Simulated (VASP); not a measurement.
# ScF in VASP: single point with PBE

Aim: the single point of ScF with PBE.

Everything below comes from runs of VASP 6.6.1. Logs are shortened: lines on timing, memory, paths and dates and some standing lists are left out, and cuts for length are marked.

### 1 The cell of the first run

The cell holds a slab with vacuum, 4 atoms: a = 3.304 Å, b = 3.304 Å, c = 19.730 Å, α = 90.00°, β = 90.00°, γ = 60.00°.

### 2 Single point, PBE

File INCAR:

```
ALGO     = Normal         # electronic algorithm
EDIFF    = 1E-6           # SCF threshold, eV
ENCUT    = 520            # plane-wave cutoff, eV
GGA      = PE             # functional
ISIF     = 2              # what is computed and relaxed
ISMEAR   = -1             # smearing method
LASPH    = True           # aspherical terms in the spheres
LCHARG   = True           # write CHGCAR
LELF     = True           # ELF
LREAL    = False          # projectors in reciprocal space
LVHAR    = True         
LWAVE    = False          # write WAVECAR
NBANDS   = 26             # bands
NELM     = 80             # most SCF steps
PREC     = Accurate       # precision mode
SIGMA    = 0.05           # smearing width, eV
```

File KPOINTS:

```
k-points
0
Gamma
  12 12 1
```

File POSCAR:

```
ScF
1.0
    3.3044954065     -0.0000000032      0.0000000000
    1.6522477060      2.8617769671      0.0000000000
    0.0000000000      0.0000000000     19.7300000000
Sc F
2 2
Direct
    0.6666666667      0.6666666667      0.4354046555
    0.3333333333      0.3333333333      0.5645953445
    0.0000000000      0.0000000000      0.3801082762
    0.0000000000      0.0000000000      0.6198917238
```

Potentials or basis: VASP PAW PBE potentials, release 64 (Sc_sv, F).

The run is started by

```bash
$ cat potpaw_PBE.64/Sc_sv/POTCAR potpaw_PBE.64/F/POTCAR > POTCAR
$ mpirun -np 1 vasp_std > vasp.out
```

OUTCAR:

```text
EDIFF = 1E-6
   ENCUT = 520
   GGA = PE
   ISIF = 2
   ISMEAR = -1
   LASPH = True
   LREAL = False
   NELM = 80
   PREC = Accurate

 ion  position               nearest neighbor table
   1  0.667  0.667  0.435-   3 2.20   3 2.20   3 2.20   2 3.18   2 3.18   2 3.18
   2  0.333  0.333  0.565-   4 2.20   4 2.20   4 2.20   1 3.18   1 3.18   1 3.18
   3  0.000  0.000  0.380-   1 2.20   1 2.20   1 2.20
   4  0.000  0.000  0.620-   2 2.20   2 2.20   2 2.20

  LATTYP: Found a hexagonal cell.
 ALAT       =     3.3044954065
 C/A-ratio  =     5.9706543884

  Lattice vectors:

 A1 = (  -1.6522477060,  -2.8617769671,   0.0000000000)
 A2 = (   3.3044954065,  -0.0000000032,   0.0000000000)
 A3 = (   0.0000000000,   0.0000000000,  19.7300000000)

Analysis of symmetry for initial positions (statically):
=====================================================================
 Subroutine PRICEL returns:
 Original cell was already a primitive cell.

 Routine SETGRP: Setting up the symmetry group for a
 hexagonal supercell.

 Subroutine GETGRP returns: Found 12 space group operations
 (whereof 12 operations were pure point group operations)
 out of a pool of 24 trial point group operations.

The static configuration has the point symmetry D_3d.

Analysis of symmetry for dynamics (positions and initial velocities):
=====================================================================
 Subroutine PRICEL returns:
 Original cell was already a primitive cell.

 Routine SETGRP: Setting up the symmetry group for a
 hexagonal supercell.

 Subroutine GETGRP returns: Found 12 space group operations
 (whereof 12 operations were pure point group operations)
 out of a pool of 24 trial point group operations.

The dynamic configuration has the point symmetry D_3d.

 Subroutine INISYM returns: Found 12 space group operations
 (whereof 12 operations are pure point group operations),
 and found     1 'primitive' translations

----------------------------------------------------------------------------------------

                                     Primitive cell

  volume of cell :     186.5813

  direct lattice vectors                    reciprocal lattice vectors
[... 80 lines left out ...]
   LNONCOLLINEAR =      F non collinear calculations
   LSORBIT =      F    spin-orbit coupling
   LASPH  =      T    aspherical Exc in radial PAW
   ENCUT  =  520.0 eV  38.22 Ry    6.18 a.u.   6.14  6.14 36.68*2*pi/ulx,y,z
   NELM   =     80;   NELMIN=  2; NELMDL= -5     # of ELM steps
   EDIFF  = 0.1E-05   stopping-criterion for ELM
   LREAL  =      F    real-space projection
   EDIFFG = 0.1E-04   stopping-criterion for IOM
   NSW    =      0    number of steps for IOM
   IBRION =     -1    ionic relax: 0-MD 1-quasi-New 2-CG
   NFREE  =      0    steps in history (QN), initial steepest desc. (CG)
   ISIF   =      2    stress and relaxation
   ISYM   =      2    0-nonsym 1-usesym 2-fastsym
   POTIM  = 0.5000    time-step for ionic-motion
   TEBEG  =    0.0;   TEEND  =   0.0 temperature during run
   PSTRESS=    0.0 pullay stress
   NELECT =      36.0000    total number of electrons
   NUPDOWN=      -1.0000    fix difference up-down
   EMIN   =  10.00;   EMAX   =-10.00  energy-range for DOS
   EFERMI =   0.00;   METHOD = LEGACY
   ISMEAR =    -1;   SIGMA  =   0.05  broadening in eV -4-tet -1-fermi 0-gaus
   EFERMI_NEDOS =   21; number of points for ismear=-14 and -15
   IALGO  =     38    algorithm
   IMIX   =      4    mixing-type and parameters
     AMIX     =   0.40;   BMIX     =  1.00
     AMIX_MAG =   1.60;   BMIX_MAG =  1.00
  volume/ion in A,a.u.               =      46.65       314.78
  Fermi-wavevector in a.u.,A,eV,Ry     =   0.945990  1.787661 12.175802  0.894896
  Thomas-Fermi vector in A             =   2.073944
   LORBIT       =      0    0 simple, 1 ext, 2 COOP (PROOUT), +10 PAW based schemes
   GGA     = PE    functional components
   LHFCALC =     F    Hartree Fock is set to
   AEXX    =    0.0000 exact exchange contribution
   IVDW    =     0    specifies the selected vdW correction
   LEPSILON=     F    determine dielectric tensor
   LRPA    =     F    only Hartree local field effects (RPA)
 non-spin polarized calculation
  energy-cutoff  :      520.00
  volume of cell :      186.58
 maximum number of plane-waves:      5058
 NGX is ok and might be reduce to    28
   NGX = 13   NGY = 13   NGZ = 73

 number of electron      35.9999984 magnetization

 Free energy of the ion-electron system (eV)
  ---------------------------------------------------
  ext. energy  EPLUGINS =         0.00000000
  ---------------------------------------------------
  free energy    TOTEN  =       -25.96891415 eV

  energy without entropy =      -25.91478319  energy(sigma->0) =      -25.94184867

 E-fermi :  -0.7731     XC(G=0):  -3.9082

 val. band max:       -0.7934584601   @ k =   0.5000   0.0000   0.0000
 cond. band min:      -0.7682162951   @ k =   0.3333   0.0833   0.0000
 fundamental gap:      0.0252421650
 Fermi energy:        -0.7731339508

 k-point     1 :       0.0000    0.0000    0.0000
  band No.  band energies     occupation
      1     -50.6927      2.00000
      2     -50.6552      2.00000
      3     -29.5880      2.00000
      4     -29.3891      2.00000
      5     -29.1911      2.00000
      6     -29.1911      2.00000
[... 540 lines left out ...]
     25       2.3444      0.00000
     26       2.8463      0.00000

------------------------ aborting loop because EDIFF is reached ----------------------------------------

  FORCE on cell =-STRESS in cart. coord.  units (eV):
  Direction    XX          YY          ZZ          XY          YZ          ZX
  --------------------------------------------------------------------------------------
  -------------------------------------------------------------------------------------
  Total        0.1299466      0.1299466      0.0171357     -0.0000000      0.0000000      0.0000000
  in kB        1.1158542      1.1158542      0.1471445     -0.0000000      0.0000000      0.0000000
  external PRESSURE =       0.7929510 kB  Pullay stress =       0.0000000 kB

 VOLUME and BASIS-vectors are now :
 -----------------------------------------------------------------------------
  energy-cutoff  :      520.00
  volume of cell :      186.58
      direct lattice vectors                 reciprocal lattice vectors
     3.304495407 -0.000000003  0.000000000     0.302618063 -0.174716621  0.000000000
     1.652247706  2.861776967  0.000000000     0.000000000  0.349433241  0.000000000
     0.000000000  0.000000000 19.730000000     0.000000000  0.000000000  0.050684237

 POSITION                                       TOTAL-FORCE (eV/Angst)
 -----------------------------------------------------------------------------------
      3.30450      1.90785      8.59053         0.000000      0.000000      0.034648
      1.65225      0.95393     11.13947        -0.000000     -0.000000     -0.034648
      0.00000      0.00000      7.49954         0.000000     -0.000000     -0.043356
      0.00000      0.00000     12.23046        -0.000000     -0.000000      0.043356
 -----------------------------------------------------------------------------------
    total drift:                                0.000000      0.000000      0.000000

  FREE ENERGIE OF THE ION-ELECTRON SYSTEM (eV)
  ---------------------------------------------------
  free  energy   TOTEN  =       -25.9689141527 eV

  energy  without entropy=      -25.9147831885  energy(sigma->0) =      -25.94184867
```

OSZICAR:

```text
N       E                     dE             d eps       ncg     rms          rms(c)
DAV:   1     0.631872848943E+03    0.63187E+03   -0.16371E+04  1044   0.120E+03
DAV:   2     0.834939789248E+02   -0.54838E+03   -0.53601E+03  1164   0.453E+02
DAV:   3    -0.227131808590E+02   -0.10621E+03   -0.10282E+03  1806   0.197E+02
DAV:   4    -0.295763912197E+02   -0.68632E+01   -0.68006E+01  1488   0.475E+01
[... 13 lines left out ...]
DAV:  18    -0.259688589269E+02   -0.61770E-04   -0.64627E-06  1204   0.132E-02    0.137E-03
DAV:  19    -0.259688961359E+02   -0.37209E-04   -0.39464E-06  1068   0.701E-03    0.177E-03
DAV:  20    -0.259689108384E+02   -0.14703E-04   -0.10116E-06   980   0.617E-03    0.593E-04
DAV:  21    -0.259689132128E+02   -0.23744E-05   -0.21916E-07   918   0.467E-03    0.354E-04
DAV:  22    -0.259689141527E+02   -0.93990E-06   -0.89242E-08   806   0.294E-03
   1 F= -.25968914E+02 E0= -.25941849E+02  d E =-.541310E-01
```

Wall time 2 min (1 thread of AMD EPYC 9R45 (Zen 5), shared host); peak memory 0.33 GiB.

Results:

```
Free energy            : -25.9689 eV
Largest force          : 0.043 eV/Å
Band gap on the k mesh : zero (bands 18 and 19 overlap by 0.42 eV)
```

Forces on the atoms (eV/Å):
```
Sc   0.000  0.000  0.035
Sc   0.000  0.000 -0.035
F    0.000  0.000 -0.043
F    0.000  0.000  0.043
```

Levels at points of the mesh, in eV from the Fermi level:
```
           k point  band 16  band 17  band 18  band 19  band 20  band 21
(0.00, 0.00, 0.00)    -7.21    -2.68    -0.02     1.57     1.57     1.86
(0.50, 0.00, 0.00)    -7.01    -0.62    -0.43    -0.02     1.19     2.08
```
